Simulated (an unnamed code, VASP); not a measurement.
## SnBr2 in two plane-wave programs

Wanted: the spread between two codes on one cell, functional and k mesh. The structure shown is the end of the unnamed-code relaxation below.

Program: the unnamed code. Level of theory: plane waves, with VASP 6.6.1 beside it; LDA. Results are calculated unless marked as measured.

### 1. The structure

The cell holds 3 atoms: 1 Sn and 2 Br. Cell: a = 4.201 Å, b = 4.201 Å, c = 29.985 Å, α = 90.0°, β = 90.0°, γ = 120.0°. Vacuum lies along c. The height across the vacuum is the one that the program set for its solve, not the one typed.

As a file:

```cif
data_structure
_symmetry_space_group_name_H-M 'P 1'
_symmetry_Int_Tables_number 1
_cell_length_a 4.2008
_cell_length_b 4.2008
_cell_length_c 29.9853
_cell_angle_alpha 90.000
_cell_angle_beta 90.000
_cell_angle_gamma 120.000
_cell_volume 458.26
loop_
_atom_site_label
_atom_site_type_symbol
_atom_site_fract_x
_atom_site_fract_y
_atom_site_fract_z
_atom_site_occupancy
Sn1 Sn 0.33333 0.66667 0.32092 1
Br2 Br 0.00000 0.00000 0.37664 1
Br3 Br 0.66667 0.33333 0.26521 1
```

### 2. The unnamed code: relaxation, LDA

The unnamed code runs on its default PAW (the set named soft_2) files.

This run makes the geometry at which the two programs are then compared.

input.yaml

```yaml
crystal:
  lattice:
    - [3.4575297512, 2.9e-09, 0.0]
    - [-1.7287648781, 2.9943085975, 0.0]
    - [0.0, 0.0, 19.246]
  atoms:
    - { symbol: Sn, position: [0.3333333333, 0.6666666667, 0.5] }
    - { symbol: Br, position: [0.0, 0.0, 0.58034465] }
    - { symbol: Br, position: [0.6666666667, 0.3333333333, 0.41965535] }
  periodic: [true, true, false]
kpoints:
  mp_grid: { grid: [7, 7, 1] }
scf:
  occupations: { method: fermi_dirac, width: 0.05 }
hamiltonian:
  xc: lda
output:
  forces: true
  stress: true
relax:
  f_tol: 0.02
  max_steps: 50
  cell: {}
```

Run with:

```
$ dft run input.yaml --threads 1 --pin off --max-ram 4096MiB --backend cpu --events-out ev --progress --plain --runs-dir out
```

Numbers of over 12 decimals in the logs are rounded to 6 here.

What it wrote:

```text
Warning: crystal.periodic: the lattice vector that does not repeat stood 0.000° off the slab's normal, 19.246 Å along it as the deck builds it. The run solves the slab on a vector along the normal, 29.985 Å long, with every atom where it was (on the deck's vector they left 16.15 Å outside them, and the widest stretch free of ions among them is 1.55 Å). A fractional position that the run reports is one of the run's ce [...]
crystal.periodic: the lattice vector that does not repeat stood 0.000° off the slab's normal, 19.246 Å along it as the deck builds it. The run solves the slab on a vector along the normal, 29.985 Å long, with every atom where it was (on the deck's vector they left 16.15 Å outside them, and the widest stretch free of ions among them is 1.55 Å). A fractional position that the run reports is one of the run's cell, which [...]
Engine: dft, aarch64-unknown-linux-gnu
Pseudopotentials: kind: paw
Pseudopotential: Sn, paw, valence charge 14, recommended cutoff 420 eV (normal), Sn.paw
Pseudopotential: Br, paw, valence charge 7, recommended cutoff 420 eV (normal), Br.paw
Functional definition: SPW92
  exchange = slater_x
  correlation = pw_c
Crystal: 3 atoms, lattice volume = 310.435 Å³
Basis set: ecut = 420 eV, 6047 PW (Γ)
Bands: 18, of which v1, the nominal top of the filled ones, is band 14 counted from 1 (13 counted from 0)
Symmetry: 12 space group operations
Space group: P-3m1 (ITA 164), of the structure as read, at distance tolerance 6.8e-5 Å
k-points: 8 of 49
Non-local potential: Sn, projectors of the file, l = 0: 2, l = 1: 2, l = 2: 2, l = 3: 2
Non-local potential: Br, projectors of the file, l = 0: 2, l = 1: 2, l = 2: 2
PAW form: soft (Blöchl's): semilocal exchange-correlation on the pseudo side does not see the compensation charge
PAW frozen core: Sn, regenerated for the run's functional, and the local potential with it (the file was generated under x = pbe(κ = 0.804, μ = 0.219515), c = pbe(β = 0.066725))
PAW frozen core: Br, regenerated for the run's functional, and the local potential with it (the file was generated under x = pbe(κ = 0.804, μ = 0.219515), c = pbe(β = 0.066725))
PAW one-centre angular grid: Sn, 590 points (default); XC on 64 Gauss nodes
PAW one-centre angular grid: Br, 110 points (default); XC on 64 Gauss nodes
Initial density: superposition of atomic densities (neutral atoms: chi_scale 0, normalization atom), corrected by the library's trained network
Initial wavefunctions: pseudopotential atomic-orbital guess
Functional: x = slater, c = lda
SCF iter   1: F=—  HF=-11265.619256 eV  |F-HF|=—  |Δ(HF+E_count)|=         —  Δρ=3.80e-3  dr2=3.93e-2  ethr=1.77e-3  ⟨swp⟩=16.5  Hψ=1556  notcnv=0
preconditioner: auto → none  [insulator: Δε(μ)=0.910 eV  Ē_g=16.632 eV  σ=0.050 eV  W_gap=1.00  n_scr=16 (ndim 8)  ℏωp=11.2 eV  f_vac=0.765  D(μ)=0.00/eV (n_scr^D=0)  ε∞_Penn≈1.4]
[...]
SCF iter   5: F=—  HF=-11269.198301 eV  |F-HF|=—  |Δ(HF+E_count)|=   6.16e-5  Δρ=3.30e-6  dr2=2.44e-8  ethr=2.63e-9  ⟨swp⟩=2.6  Hψ=248  notcnv=0
SCF iter   6: F=—  HF=-11269.198301 eV  |F-HF|=—  |Δ(HF+E_count)|=   2.36e-9  Δρ=6.68e-7  dr2=2.15e-9  ethr=8.71e-11  ⟨swp⟩=2.5  Hψ=291  notcnv=0
SCF iter   7: F=—  HF=-11269.198301 eV  |F-HF|=—  |Δ(HF+E_count)|=  6.98e-10  Δρ=3.34e-7  dr2=3.12e-10  ethr=7.67e-12  ⟨swp⟩=3.2  Hψ=314  notcnv=0
SCF iter   8: F=-11269.198301 eV  HF=-11269.198301 eV  |F-HF|=2.55e-11  |Δ(HF+E_count)|=  2.20e-10  Δρ=5.15e-8  dr2=8.63e-12  ethr=1.00e-12  ⟨swp⟩=7.6  Hψ=1023  notcnv=0
SCF 9 converged in 8 iterations: F = -11269.198301 eV  dr2 = 8.63e-12
relax step   9: F+E_penalty+E_count = -11269.19830128 eV  Δ(F+E_penalty+E_count) = -3.878e-2 eV  max|allowed force component| = 5.027e-3 eV/Å  Δτ_max = 0.0000 Å  P = +0.550 N/m  Ω = 437.351 Å³  fix = [c, alpha, beta]  reactions: c +0.000 N/m  stress off target by 5.50e-1 N/m on what of the cell is left free  SCF on the basis re-selected at this cell (its energy is not comparable with the rows above)  (8 SCF iters)
[...]
relax step  10: F+E_penalty+E_count = -11269.20866109 eV  Δ(F+E_penalty+E_count) = -1.036e-2 eV  max|allowed force component| = 3.214e-3 eV/Å  Δτ_max = 0.0394 Å  P = +0.201 N/m  Ω = 450.949 Å³  energy of the carried Pulay correction = -5.099e-4 eV  fix = [c, alpha, beta]  reactions: c +0.000 N/m  (5 SCF iters, dr2 threshold 3.00e-7 eV, accepted)
[...]
relax step  11: F+E_penalty+E_count = -11269.21021274 eV  Δ(F+E_penalty+E_count) = -1.552e-3 eV  max|allowed force component| = 4.944e-3 eV/Å  Δτ_max = 0.0204 Å  P = +0.020 N/m  Ω = 458.256 Å³  energy of the carried Pulay correction = -7.955e-4 eV  fix = [c, alpha, beta]  reactions: c +0.000 N/m  (5 SCF iters, dr2 threshold 5.90e-8 eV, accepted)
[...]
relax step  12: F+E_penalty+E_count = -11269.21096993 eV  Δ(F+E_penalty+E_count) = -7.572e-4 eV  max|allowed force component| = 5.075e-3 eV/Å  Δτ_max = 0.0000 Å  P = +0.017 N/m  Ω = 458.256 Å³  fix = [c, alpha, beta]  reactions: c +0.000 N/m  stress off target by 1.71e-2 N/m on what of the cell is left free  SCF on the basis re-selected at this cell (its energy is not comparable with the rows above)  (6 SCF iters)
basis re-selected at this cell: Δ(F+E_penalty+E_count) = -7.572e-4 eV, ΔP = -0.003 N/m vs the last step (what re-selecting the basis moved, of the pressure what is left beyond the Pulay correction that the steps carried, after the strain that the cell walked since its last selection, with what the two solves' SCF thresholds leave and, on support functions, any second-order correction that the steps lacked; it is no m [...]
SCF converged after 6 iterations
Free energy (F): -11269.210970 eV
Harris-Foulkes:  -11269.210970 eV  (|F-HF|=1.09e-11)
Internal energy: -11269.210970 eV  (E = F + TS)
E sigma→0 (E₀):  -11269.210970 eV
Fermi energy:    -5.417606 eV
--- Per-component energies (eV) ---
  E_band       = -480.738751
  E_kinetic    = 453.042574
  E_local      = -29407.759270  (includes V_loc(G=0)·N_el)
  E_nonlocal   = 114.792307
  E_hartree    = 14518.963530
  E_xc         = -901.857786
  E_vxc        = -308.312399  (∫ρ·V_xc dr)
  E_paw        = -8310.896530  (= ΣΔE_a)
  E_vpaw       = -370.429210  (= ΣTr[D̂ρ^β])
  E_aug_tail   = -0.000001  (compensation charges beyond the density's cutoff)
  E_ewald      = 12263.666287
  E_core_change = 0.837921  (= ΣΔE_core)
  E_smearing   = -0.000000  (= −TS)
  E_closure    = 0.000000  (closes the sum)
  Σ components = -11269.210970   (vs F -11269.210970, Δ=0.00e0)
--- Forces (eV/Å), atoms counted from 1 ---
  atom   1  Sn     0.00000000    -0.00000000     0.00000000
  atom   2  Br    -0.00000000    -0.00000000    -0.00507508
  atom   3  Br     0.00000000     0.00000000     0.00507508
  max |Σ_I F_I| component: 3.70e-17 eV/Å
--- 2D stress c σ (N/m, compression-positive) ---
        0.017055      -0.000000       0.000000
       -0.000000       0.017055       0.000000
        0.000000       0.000000       0.000000
  P = ½ c Tr σ = 0.0171 N/m
--- Relaxed structure (10 steps of the walk, 10 accepted, 2 SCFs on fresh bases) ---
  F+E_penalty+E_count = -11269.21096993 eV   max|allowed force component| = 5.075e-3 eV/Å   (the final SCF, on the basis selected at the relaxed cell)
  cell:  # Å, volume = 458.2560 Å³
    - [4.200828, 3.5153925573602297e-9, 0]
    - [-2.100414, 3.638024, 0]
    - [0, 0, 29.9852525356]
  atoms:
    - { symbol: Sn, position: [0.333333, 0.666667, 0.320924] }
    - { symbol: Br, position: [-1.3313129651984091e-18, 0, 0.376642] }
    - { symbol: Br, position: [0.666667, 0.333333, 0.265207] }
```

The job ended after 34 s (1 thread of Arm Neoverse V1, shared host; peak memory 0.52 GiB).

### 3. VASP: single point, LDA

The same cell, functional (in two slightly different forms), mesh and smearing now go to VASP, with its own data sets.

Lines of VASP's logs that name or quote its potential files are left out.

INCAR

```
SYSTEM = SnBr2
PREC = Accurate
ENCUT = 520
EDIFF = 1E-6
ISMEAR = -1
SIGMA = 0.05
LREAL = .FALSE.
LASPH = .TRUE.
NELM = 80
ALGO = Normal
ISIF = 2
LWAVE = .FALSE.
LCHARG = .FALSE.
LDIPOL = .TRUE.
IDIPOL = 3
DIPOL = 0.5 0.5 0.321
GGA = CA
NBANDS = 21
```

POSCAR

```
SnBr2
1.0
    4.2008282527      0.0000000035      0.0000000000
   -2.1004141294      3.6380239820      0.0000000000
    0.0000000000      0.0000000000     29.9852525356
Sn Br
1 2
Direct
    0.3333333333      0.6666666667      0.3209244274
    0.0000000000      0.0000000000      0.3766416507
    0.6666666667      0.3333333333      0.2652072040
```

KPOINTS

```
Automatic mesh
0
G
  7 7 1
  0 0 0
```

PAW data sets: Sn_d and Br (LDA family, release 64).

Run with:

```
$ mpirun -np 1 vasp_std > vasp.out
```

What it wrote:

```text
[banner, memory and clock lines left out]
POSCAR found type information on POSCAR SnBr
 POSCAR found :  2 types and       3 ions
 LDA part: xc-table for (Slater(with rela. corr.)+CA(PZ))
 , standard interpolation
 POSCAR, INCAR and KPOINTS ok, starting setup
 FFT: planning ... GRIDC
 FFT: planning ... GRID_SOFT
 FFT: planning ... GRID
 WAVECAR not read
 entering main loop
N       E                     dE             d eps       ncg     rms          rms(c)
DAV:   1     0.201981886412E+03    0.20198E+03   -0.10498E+04   400   0.956E+02
DAV:   2     0.195946651334E+02   -0.18239E+03   -0.17746E+03   476   0.206E+02
DAV:   3    -0.982286866893E+01   -0.29418E+02   -0.29212E+02   399   0.897E+01
DAV:   4    -0.109632414404E+02   -0.11404E+01   -0.11363E+01   407   0.226E+01
DAV:   5    -0.109882854526E+02   -0.25044E-01   -0.25043E-01   482   0.356E+00    0.477E+00
DAV:   6    -0.107451005974E+02    0.24318E+00   -0.63165E-01   455   0.450E+00    0.285E+00
DAV:   7    -0.107325623130E+02    0.12538E-01   -0.19759E-01   425   0.196E+00    0.662E-01
DAV:   8    -0.107286999336E+02    0.38624E-02   -0.32496E-02   419   0.120E+00    0.178E-01
DAV:   9    -0.107287948430E+02   -0.94909E-04   -0.17408E-03   409   0.230E-01    0.929E-02
DAV:  10    -0.107288619864E+02   -0.67143E-04   -0.15591E-04   437   0.667E-02    0.362E-02
DAV:  11    -0.107289641120E+02   -0.10213E-03   -0.26160E-05   376   0.273E-02    0.662E-03
DAV:  12    -0.107290135397E+02   -0.49428E-04   -0.47278E-06   410   0.955E-03    0.313E-03
DAV:  13    -0.107291090866E+02   -0.95547E-04   -0.12158E-05   313   0.101E-02    0.375E-03
DAV:  14    -0.107291367167E+02   -0.27630E-04   -0.24679E-06   355   0.536E-03    0.163E-03
DAV:  15    -0.107291546825E+02   -0.17966E-04   -0.11147E-06   302   0.353E-03    0.633E-04
DAV:  16    -0.107291623733E+02   -0.76908E-05   -0.40478E-07   355   0.250E-03    0.418E-04
DAV:  17    -0.107291671259E+02   -0.47526E-05   -0.22812E-07   313   0.156E-03    0.226E-04
DAV:  18    -0.107291678017E+02   -0.67581E-06   -0.12505E-08   290   0.560E-04
   1 F= -.10729168E+02 E0= -.10729168E+02  d E =-.548559E-09
```

Parts of OUTCAR (step 3):

```text
 ion  position               nearest neighbor table
   1  0.333  0.667  0.321-   2 2.95   2 2.95   2 2.95   3 2.95   3 2.95   3 2.95
   2  0.000  0.000  0.377-   1 2.95   1 2.95   1 2.95
   3  0.667  0.333  0.265-   1 2.95   1 2.95   1 2.95

----------------------------------------------------------------------------------------

  volume of cell :     458.2560

  direct lattice vectors                    reciprocal lattice vectors
     4.200828253  0.000000003  0.000000000     0.238048294  0.137437247  0.000000000
    -2.100414129  3.638023982  0.000000000    -0.000000000  0.274874494  0.000000000
     0.000000000  0.000000000 29.985252536     0.000000000  0.000000000  0.033349727

 Following reciprocal coordinates:
            Coordinates               Weight
  0.000000  0.000000  0.000000      1.000000
  0.142857  0.000000  0.000000      6.000000
  0.285714  0.000000  0.000000      6.000000
  0.428571  0.000000  0.000000      6.000000
  0.142857  0.142857  0.000000      6.000000
  0.285714  0.142857  0.000000     12.000000
  0.428571  0.142857  0.000000      6.000000
  0.285714  0.285714  0.000000      6.000000
   k-points           NKPTS =      8   k-points in BZ     NKDIM =      8   number of bands    NBANDS=     21
   number of dos      NEDOS =    301   number of ions     NIONS =      3
   total plane-waves  NPLWV = 229376
   dimension x,y,z NGX =    32 NGY =   32 NGZ =  224
   dimension x,y,z NGXF=    64 NGYF=   64 NGZF=  448
   ions per type =               1   2
   NGX,Y,Z   is equivalent  to a cutoff of  12.66, 12.66, 12.42 a.u.
   NGXF,Y,Z  is equivalent  to a cutoff of  25.33, 25.33, 24.84 a.u.
 SYSTEM =  SnBr2
   PREC   = accura    normal or accurate (medium, high low for compatibility)
   ISTART =      0    job   : 0-new  1-cont  2-samecut
   ICHARG =      2    charge: 1-file 2-atom 10-const
[...]
LRPA    =     F    only Hartree local field effects (RPA)
 non-spin polarized calculation
  energy-cutoff  :      520.00
  volume of cell :      458.26
 maximum number of plane-waves:     12400
 NGX is ok and might be reduce to    32
   NGX = 15   NGY = 15   NGZ =111

 dipolmoment           0.000000      0.000000     -0.000001 electrons x Angstroem

 number of electron      27.9999998 magnetization

 dipolmoment           0.000000      0.000000      0.000002 electrons x Angstroem

 Free energy of the ion-electron system (eV)
  ---------------------------------------------------
  PAW double counting   =      2507.66681718    -2537.21911558
  entropy T*S    EENTRO =        -0.00000000
  ext. energy  EPLUGINS =         0.00000000
  ---------------------------------------------------
  free energy    TOTEN  =       -10.72916780 eV

  energy without entropy =      -10.72916780  energy(sigma->0) =      -10.72916780

 E-fermi :  -3.6408

 val. band max:       -4.7061832399   @ k =   0.1429   0.1429   0.0000
 cond. band min:      -2.6996763577   @ k =   0.0000   0.0000   0.0000
 fundamental gap:      2.0065068822
 Fermi energy:        -3.6407671924

 k-point     1 :       0.0000    0.0000    0.0000
  band No.  band energies     occupation
      1     -25.2634      2.00000
      2     -25.2634      2.00000
      3     -25.2557      2.00000
      4     -25.2485      2.00000
      5     -25.2485      2.00000
      6     -19.2063      2.00000
      7     -18.8159      2.00000
      8     -10.8743      2.00000
      9      -6.6209      2.00000
     10      -6.4738      2.00000
     11      -6.4738      2.00000
     12      -6.3214      2.00000
     13      -6.3214      2.00000
     14      -5.2198      2.00000
     15      -2.6997      0.00000
     16      -1.0338      0.00000
     17      -1.0338      0.00000
     18       1.2146      0.00000
     19       1.3674      0.00000
     20       1.8011      0.00000
     21       2.1393      0.00000

 k-point     2 :       0.1429    0.0000    0.0000
  band No.  band energies     occupation
      1     -25.2674      2.00000
      2     -25.2613      2.00000
      3     -25.2540      2.00000
      4     -25.2496      2.00000
      5     -25.2478      2.00000
      6     -19.1397      2.00000
      7     -18.7760      2.00000
      8     -10.9117      2.00000
      9      -7.1622      2.00000
     10      -6.7416      2.00000
     11      -6.7206      2.00000
     12      -6.5733      2.00000
     13      -6.2632      2.00000
     14      -4.8496      2.00000
     15      -2.1268      0.00000
     16      -1.2628      0.00000
     17      -0.8483      0.00000
     18       1.4667      0.00000
     19       1.5858      0.00000
     20       2.0440      0.00000
     21       2.3311      0.00000

 k-point     3 :       0.2857    0.0000    0.0000
  band No.  band energies     occupation
      1     -25.2772      2.00000
      2     -25.2585      2.00000
      3     -25.2538      2.00000
      4     -25.2473      2.00000
      5     -25.2441      2.00000
      6     -18.9742      2.00000
      7     -18.6924      2.00000
      8     -11.0502      2.00000
      9      -8.0616      2.00000
     10      -7.2338      2.00000
     11      -7.1213      2.00000
     12      -6.5136      2.00000
     13      -6.3130      2.00000
     14      -4.8598      2.00000
     15      -1.8540      0.00000
     16      -0.6179      0.00000
     17      -0.5474      0.00000
     18       1.5644      0.00000
     19       1.8984      0.00000
     20       2.3042      0.00000
     21       2.7318      0.00000

------------------------ aborting loop because EDIFF is reached ----------------------------------------

 vacuum level on the upper side and lower side of the slab       (xc-potential included)        -0.006        -0.006

  FORCE on cell =-STRESS in cart. coord.  units (eV):
  Direction    XX          YY          ZZ          XY          YZ          ZX
  --------------------------------------------------------------------------------------
  augment   150.84407   150.84405   150.92559    -0.00002     0.00000    -0.00000
  -------------------------------------------------------------------------------------
  Total        0.0630846      0.0630846      0.0216710     -0.0000000     -0.0000000     -0.0000000
  in kB        0.2205595      0.2205595      0.0757673     -0.0000000     -0.0000000     -0.0000000
  external PRESSURE =       0.1722955 kB  Pullay stress =       0.0000000 kB

 VOLUME and BASIS-vectors are now :
 -----------------------------------------------------------------------------
  energy-cutoff  :      520.00
  volume of cell :      458.26
      direct lattice vectors                 reciprocal lattice vectors
     4.200828253  0.000000003  0.000000000     0.238048294  0.137437247  0.000000000
    -2.100414129  3.638023982  0.000000000    -0.000000000  0.274874494  0.000000000
     0.000000000  0.000000000 29.985252536     0.000000000  0.000000000  0.033349727

 POSITION                                       TOTAL-FORCE (eV/Angst)
 -----------------------------------------------------------------------------------
     -0.00000      2.42535      9.62300        -0.000000     -0.000000     -0.000000
      0.00000      0.00000     11.29370         0.000000     -0.000000      0.010690
      2.10041      1.21267      7.95230        -0.000000      0.000000     -0.010690
 -----------------------------------------------------------------------------------
    total drift:                               -0.000000      0.000000      0.000090

  FREE ENERGIE OF THE ION-ELECTRON SYSTEM (eV)
  ---------------------------------------------------
  free  energy   TOTEN  =       -10.7291678017 eV

  energy  without entropy=      -10.7291678011  energy(sigma->0) =      -10.72916780

 vacuum level on the upper side and lower side of the slab         1.689         1.689

[... 5 further parts left out ...]
```

### 4. Comparison

Known differences besides the potentials themselves: the two LDA forms differ slightly; the unnamed code cuts the interaction across the vacuum, VASP repeats the sheet with a dipole correction (LDIPOL); the cutoff is 420 eV in the unnamed code and 520 eV in VASP; VASP's log shows a relativistic correction to its local exchange, the unnamed code's none. Total energies have different zeros and are not compared.

Compared:

```
              quantity  unnamed  VASP  difference
gap on the k mesh (eV)   2.019  2.006      +0.012
```

The largest component of a force difference here is 16 meV/Å. A gap on the mesh is an upper bound, since the band edges may lie between its points. Where the cell holds vacuum, a pressure given here is an average over it and none of the material.

### 5. What came out

| Property | Result |
| --- | --- |
| difference in gap on the k mesh (single point, LDA) | 0.012 eV |
| r.m.s. force difference (single point, LDA) | 7.4 meV/Å |

In words: The r.m.s. force difference is 7.4 meV/Å (single point, LDA), within the 12 meV/Å picked in this series as the mark of a large difference. Such differences can come from data sets, numerical settings and the points named under the comparisons, not from the functional's error against experiment.

[Lines on the potential files, build, host, timing and source positions are cut from VASP's logs without a mark.]

[Logs are printed without paths, hosts, clocks, repeated set-up lines and the standing remarks that a program may print on its own settings, such as how far it seeks lower states.]

[Hosts, paths, dates, database ids (printed as entryN), source tags and the programs' standing remarks are cut or masked in the printed files.]

[VASP runs that did not converge can be left out without a line of their own.]
